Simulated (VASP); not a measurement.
# NaCa3 (Fm-3m) in VASP: single point with r2SCAN

Aim: the single point of NaCa3 with r2SCAN.

Program: VASP 6.6.1. These are calculated values, not measurements. Logs are shortened: lines on timing, memory, paths and dates and some standing lists are left out, and cuts for length are marked.

**1. The cell of the first run**

The structure is cubic, space group Fm-3m (No. 225). The conventional cell has a = 8.675 Å, b = 8.675 Å, c = 8.675 Å, α = 90.00°, β = 90.00°, γ = 90.00°. Within 4.9 Å of Na (site symmetry m-3m) lie 14 Ca at 3.76 to 4.34 Å. Within 4.9 Å of Ca (site symmetry -43m) lie 4 Na at 3.76 Å and 10 Ca at 3.76 to 4.34 Å. Within 4.9 Å of Ca (site symmetry m-3m) lie 8 Ca at 3.76 Å and 6 Na at 4.34 Å.

**2. Single point, r2SCAN**

File POSCAR:

```
NaCa3
1.0
    0.0000000000      4.3373260000      4.3373260000
    4.3373260000      0.0000000000      4.3373260000
    4.3373260000      4.3373260000      0.0000000000
Na Ca
1 3
Direct
    0.0000000000      0.0000000000      0.0000000000
    0.2500000000      0.2500000000      0.2500000000
    0.7500000000      0.7500000000      0.7500000000
    0.5000000000      0.5000000000      0.5000000000
```

File INCAR.step1:

```
PREC = Accurate ; ENCUT = 520
ISMEAR = -1 ; SIGMA = 0.05
LREAL = False ; LASPH = True
NELM = 80 ; NBANDS = 26
GGA = PE ; ALGO = Normal
EDIFF = 1E-4 ; LWAVE = True
LCHARG = False
```

File INCAR.step2:

```
PREC = Accurate ; ENCUT = 520
EDIFF = 1E-7 ; ISMEAR = -1
SIGMA = 0.05 ; LREAL = False
LASPH = True ; NELM = 80
ALGO = Normal ; ISIF = 2
LWAVE = False ; LCHARG = False
METAGGA = R2SCAN ; LMIXTAU = True
NBANDS = 26 ; ISTART = 1
```

File KPOINTS:

```
regular mesh
0
Gamma
  5 5 5
```

Potentials or basis: VASP PAW PBE potentials, release 64 (Na_pv, Ca_sv).

On the command line:

```console
$ cat potpaw_PBE.64/Na_pv/POTCAR potpaw_PBE.64/Ca_sv/POTCAR > POTCAR
$ cp INCAR.step1 INCAR
$ mpirun -np 1 vasp_std > vasp.out
$ cp INCAR.step2 INCAR
$ mpirun -np 1 vasp_std > vasp.out
```

OUTCAR:

```text
PREC = Accurate
   ENCUT = 520
   EDIFF = 1E-7
   ISMEAR = -1
   LREAL = False
   LASPH = True
   NELM = 80
   ISIF = 2
   METAGGA = R2SCAN
   ISTART = 1

 ion  position               nearest neighbor table
   1  0.000  0.000  0.000-
   2  0.250  0.250  0.250-
   3  0.750  0.750  0.750-
   4  0.500  0.500  0.500-

  LATTYP: Found a face centered cubic cell.
 ALAT       =     8.6746520000

  Lattice vectors:

 A1 = (   0.0000000000,   4.3373260000,   4.3373260000)
 A2 = (   4.3373260000,   0.0000000000,   4.3373260000)
 A3 = (   4.3373260000,   4.3373260000,   0.0000000000)

Analysis of symmetry for initial positions (statically):
=====================================================================
 Subroutine PRICEL returns:
 Original cell was already a primitive cell.

 Routine SETGRP: Setting up the symmetry group for a
 face centered cubic supercell.

 Subroutine GETGRP returns: Found 48 space group operations
 (whereof 48 operations were pure point group operations)
 out of a pool of 48 trial point group operations.

The static configuration has the point symmetry O_h .

Analysis of symmetry for dynamics (positions and initial velocities):
=====================================================================
 Subroutine PRICEL returns:
 Original cell was already a primitive cell.

 Routine SETGRP: Setting up the symmetry group for a
 face centered cubic supercell.

 Subroutine GETGRP returns: Found 48 space group operations
 (whereof 48 operations were pure point group operations)
 out of a pool of 48 trial point group operations.

The dynamic configuration has the point symmetry O_h .

 Subroutine INISYM returns: Found 48 space group operations
 (whereof 48 operations are pure point group operations),
 and found     1 'primitive' translations

----------------------------------------------------------------------------------------

                                     Primitive cell

  volume of cell :     163.1910

  direct lattice vectors                    reciprocal lattice vectors
     0.000000000  4.337326000  4.337326000    -0.115278400  0.115278400  0.115278400
     4.337326000  0.000000000  4.337326000     0.115278400 -0.115278400  0.115278400
     4.337326000  4.337326000  0.000000000     0.115278400  0.115278400 -0.115278400

  length of vectors
     6.133905254  6.133905254  6.133905254     0.199668045  0.199668045  0.199668045

  position of ions in fractional coordinates (direct lattice)
     0.000000000  0.000000000  0.000000000
     0.250000000  0.250000000  0.250000000
     0.750000000  0.750000000  0.750000000
     0.500000000  0.500000000  0.500000000

  ion indices of the primitive-cell ions
   primitive index   ion index
                 1           1
                 2           2
                 3           3
                 4           4

----------------------------------------------------------------------------------------

 KPOINTS: regular mesh

Automatic generation of k-mesh.
 Grid dimensions read from file:
 generate k-points for:    5    5    5

 Generating k-lattice:

  Cartesian coordinates                     Fractional coordinates (reciprocal lattice)
    -0.023055680  0.023055680  0.023055680     0.200000000  0.000000000  0.000000000
     0.023055680 -0.023055680  0.023055680     0.000000000  0.200000000  0.000000000
     0.023055680  0.023055680 -0.023055680     0.000000000  0.000000000  0.200000000

  Length of vectors
     0.039933609  0.039933609  0.039933609

  Shift w.r.t. Gamma in fractional coordinates (k-lattice)
     0.000000000  0.000000000  0.000000000

 Subroutine IBZKPT returns following result:
 ===========================================

 Found     10 irreducible k-points:

 Following reciprocal coordinates:
            Coordinates               Weight
  0.000000  0.000000  0.000000      1.000000
  0.200000  0.000000  0.000000      8.000000
  0.400000  0.000000  0.000000      8.000000
  0.200000  0.200000  0.000000      6.000000
  0.400000  0.200000  0.000000     24.000000
 -0.400000  0.200000  0.000000     24.000000
 -0.200000  0.200000  0.000000     12.000000
  0.400000  0.400000  0.000000      6.000000
 -0.400000  0.400000  0.000000     12.000000
 -0.400000  0.400000  0.200000     24.000000
   k-points           NKPTS =     10   k-points in BZ     NKDIM =     10   number of bands    NBANDS=     26
   number of dos      NEDOS =    301   number of ions     NIONS =      4
   total plane-waves  NPLWV = 110592
   dimension x,y,z NGX =    48 NGY =   48 NGZ =   48
   dimension x,y,z NGXF=    96 NGYF=   96 NGZF=   96
   ions per type =               1   3
   NGX,Y,Z   is equivalent  to a cutoff of  13.01, 13.01, 13.01 a.u.
   NGXF,Y,Z  is equivalent  to a cutoff of  26.02, 26.02, 26.02 a.u.
 SYSTEM =  unknown system
   PREC   = accura    normal or accurate (medium, high low for compatibility)
   ISTART =      1    job   : 0-new  1-cont  2-samecut
   ICHARG =      0    charge: 1-file 2-atom 10-const
   ISPIN  =      1    spin polarized calculation?
   LNONCOLLINEAR =      F non collinear calculations
   LSORBIT =      F    spin-orbit coupling
   LASPH  =      T    aspherical Exc in radial PAW
   ENCUT  =  520.0 eV  38.22 Ry    6.18 a.u.  11.40 11.40 11.40*2*pi/ulx,y,z
   NELM   =     80;   NELMIN=  2; NELMDL=  0     # of ELM steps
   EDIFF  = 0.1E-06   stopping-criterion for ELM
   LREAL  =      F    real-space projection
   EDIFFG = 0.1E-05   stopping-criterion for IOM
   NSW    =      0    number of steps for IOM
   IBRION =     -1    ionic relax: 0-MD 1-quasi-New 2-CG
   NFREE  =      0    steps in history (QN), initial steepest desc. (CG)
   ISIF   =      2    stress and relaxation
   ISYM   =      2    0-nonsym 1-usesym 2-fastsym
   POTIM  = 0.5000    time-step for ionic-motion
   TEBEG  =    0.0;   TEEND  =   0.0 temperature during run
   PSTRESS=    0.0 pullay stress
   NELECT =      37.0000    total number of electrons
   NUPDOWN=      -1.0000    fix difference up-down
   EMIN   =  10.00;   EMAX   =-10.00  energy-range for DOS
   EFERMI =   0.00;   METHOD = LEGACY
   ISMEAR =    -1;   SIGMA  =   0.05  broadening in eV -4-tet -1-fermi 0-gaus
   EFERMI_NEDOS =   21; number of points for ismear=-14 and -15
   IALGO  =     38    algorithm
   IMIX   =      4    mixing-type and parameters
     AMIX     =   0.40;   BMIX     =  1.00
     AMIX_MAG =   1.60;   BMIX_MAG =  1.00
  volume/ion in A,a.u.               =      40.80       275.32
  Fermi-wavevector in a.u.,A,eV,Ry     =   0.998259  1.886436 13.558498  0.996522
  Thomas-Fermi vector in A             =   2.130471
   LORBIT       =      0    0 simple, 1 ext, 2 COOP (PROOUT), +10 PAW based schemes
   METAGGA = R2SCAN    functional components
   LHFCALC =     F    Hartree Fock is set to
   AEXX    =    0.0000 exact exchange contribution
   IVDW    =     0    specifies the selected vdW correction
   LEPSILON=     F    determine dielectric tensor
   LRPA    =     F    only Hartree local field effects (RPA)
 non-spin polarized calculation
  energy-cutoff  :      520.00
  volume of cell :      163.19
 maximum number of plane-waves:      4477
 NGX is ok and might be reduce to    48
   NGX = 23   NGY = 23   NGZ = 23

 number of electron      36.9999994 magnetization

 Free energy of the ion-electron system (eV)
  ---------------------------------------------------
  ext. energy  EPLUGINS =         0.00000000
  ---------------------------------------------------
  free energy    TOTEN  =       -24.25940110 eV

  energy without entropy =      -24.20881237  energy(sigma->0) =      -24.23410673

 E-fermi :   1.7326     XC(G=0):  -7.9633

 val. band max:        1.7271106777   @ k =   0.4000   0.4000   0.0000
 cond. band min:       1.7354505579   @ k =  -0.4000   0.4000   0.0000
 fundamental gap:      0.0083398802
 Fermi energy:         1.7325532873

 k-point     1 :       0.0000    0.0000    0.0000
  band No.  band energies     occupation
      1     -42.3762      2.00000
      2     -42.3711      2.00000
      3     -42.2986      2.00000
      4     -23.5627      2.00000
      5     -23.5622      2.00000
      6     -23.5622      2.00000
[... 18 lines left out ...]
     25       4.9711      0.00000
     26       4.9711      0.00000

 k-point     2 :       0.2000    0.0000    0.0000
  band No.  band energies     occupation
      1     -42.3754      2.00000
      2     -42.3715      2.00000
      3     -42.2990      2.00000
      4     -23.5627      2.00000
      5     -23.5623      2.00000
      6     -23.5622      2.00000
[... 18 lines left out ...]
     25       4.5351      0.00000
     26       4.6985      0.00000

 k-point     3 :       0.4000    0.0000    0.0000
  band No.  band energies     occupation
      1     -42.3738      2.00000
      2     -42.3723      2.00000
      3     -42.2997      2.00000
      4     -23.5628      2.00000
      5     -23.5623      2.00000
      6     -23.5623      2.00000
[... 18 lines left out ...]
     25       3.6447      0.00000
     26       4.1807      0.00000

 k-point     4 :       0.2000    0.2000    0.0000
  band No.  band energies     occupation
      1     -42.3752      2.00000
      2     -42.3715      2.00000
      3     -42.2992      2.00000
      4     -23.5627      2.00000
      5     -23.5623      2.00000
      6     -23.5622      2.00000
[... 18 lines left out ...]
     25       4.5773      0.00000
     26       4.5774      0.00000

 k-point     5 :       0.4000    0.2000    0.0000
  band No.  band energies     occupation
      1     -42.3740      2.00000
      2     -42.3721      2.00000
      3     -42.2998      2.00000
      4     -23.5628      2.00000
      5     -23.5624      2.00000
      6     -23.5622      2.00000
[... 18 lines left out ...]
     25       4.0767      0.00000
     26       4.1223      0.00000

 k-point     6 :      -0.4000    0.2000    0.0000
  band No.  band energies     occupation
      1     -42.3731      2.00000
      2     -42.3727      2.00000
      3     -42.3000      2.00000
      4     -23.5628      2.00000
      5     -23.5623      2.00000
      6     -23.5623      2.00000
[... 18 lines left out ...]
     25       3.8777      0.00000
     26       4.0379      0.00000

 k-point     7 :      -0.2000    0.2000    0.0000
  band No.  band energies     occupation
      1     -42.3745      2.00000
      2     -42.3719      2.00000
      3     -42.2995      2.00000
      4     -23.5627      2.00000
      5     -23.5623      2.00000
      6     -23.5622      2.00000
[... 18 lines left out ...]
     25       4.0531      0.00000
     26       4.4811      0.00000

 k-point     8 :       0.4000    0.4000    0.0000
  band No.  band energies     occupation
      1     -42.3737      2.00000
      2     -42.3721      2.00000
      3     -42.3001      2.00000
      4     -23.5628      2.00000
      5     -23.5625      2.00000
      6     -23.5622      2.00000
[... 18 lines left out ...]
     25       4.1631      0.00000
     26       4.1632      0.00000

 k-point     9 :      -0.4000    0.4000    0.0000
  band No.  band energies     occupation
      1     -42.3732      2.00000
      2     -42.3725      2.00000
      3     -42.3003      2.00000
      4     -23.5628      2.00000
      5     -23.5625      2.00000
      6     -23.5622      2.00000
[... 18 lines left out ...]
     25       3.6822      0.00000
     26       3.9883      0.00000

 k-point    10 :      -0.4000    0.4000    0.2000
  band No.  band energies     occupation
      1     -42.3732      2.00000
      2     -42.3725      2.00000
      3     -42.3002      2.00000
      4     -23.5628      2.00000
      5     -23.5624      2.00000
      6     -23.5623      2.00000
[... 18 lines left out ...]
     25       3.8010      0.00000
     26       4.0514      0.00000

------------------------ aborting loop because EDIFF is reached ----------------------------------------

  FORCE on cell =-STRESS in cart. coord.  units (eV):
  Direction    XX          YY          ZZ          XY          YZ          ZX
  --------------------------------------------------------------------------------------
  -------------------------------------------------------------------------------------
  Total        0.5883513      0.5883513      0.5883513      0.0000000      0.0000000      0.0000000
  in kB        5.7763182      5.7763182      5.7763182      0.0000000      0.0000000      0.0000000
  external PRESSURE =       5.7763182 kB  Pullay stress =       0.0000000 kB

 VOLUME and BASIS-vectors are now :
 -----------------------------------------------------------------------------
  energy-cutoff  :      520.00
  volume of cell :      163.19
      direct lattice vectors                 reciprocal lattice vectors
     0.000000000  4.337326000  4.337326000    -0.115278400  0.115278400  0.115278400
     4.337326000  0.000000000  4.337326000     0.115278400 -0.115278400  0.115278400
     4.337326000  4.337326000  0.000000000     0.115278400  0.115278400 -0.115278400

 POSITION                                       TOTAL-FORCE (eV/Angst)
 -----------------------------------------------------------------------------------
      0.00000      0.00000      0.00000         0.000000     -0.000000      0.000000
      2.16866      2.16866      2.16866        -0.000000     -0.000000     -0.000000
      6.50599      6.50599      6.50599         0.000000      0.000000      0.000000
      4.33733      4.33733      4.33733         0.000000     -0.000000      0.000000
 -----------------------------------------------------------------------------------
    total drift:                               -0.000000     -0.000000     -0.000000

  FREE ENERGIE OF THE ION-ELECTRON SYSTEM (eV)
  ---------------------------------------------------
  free  energy   TOTEN  =       -24.2594010951 eV

  energy  without entropy=      -24.2088123717  energy(sigma->0) =      -24.23410673
```

Run time: 5.3 min. Hardware: 1 thread of AMD EPYC 7R43 (Zen 3), shared host; peak memory 0.33 GiB.

Results:

| Property | Result |
| --- | --- |
| Free energy | -24.2594 eV |
| Pressure | 0.6 GPa |
| Band gap on the k mesh | zero (an odd number of electrons rules out a gap without spin polarisation) |

Caveat: the PAW data sets were made with another functional, which shifts forces and pressure a little.
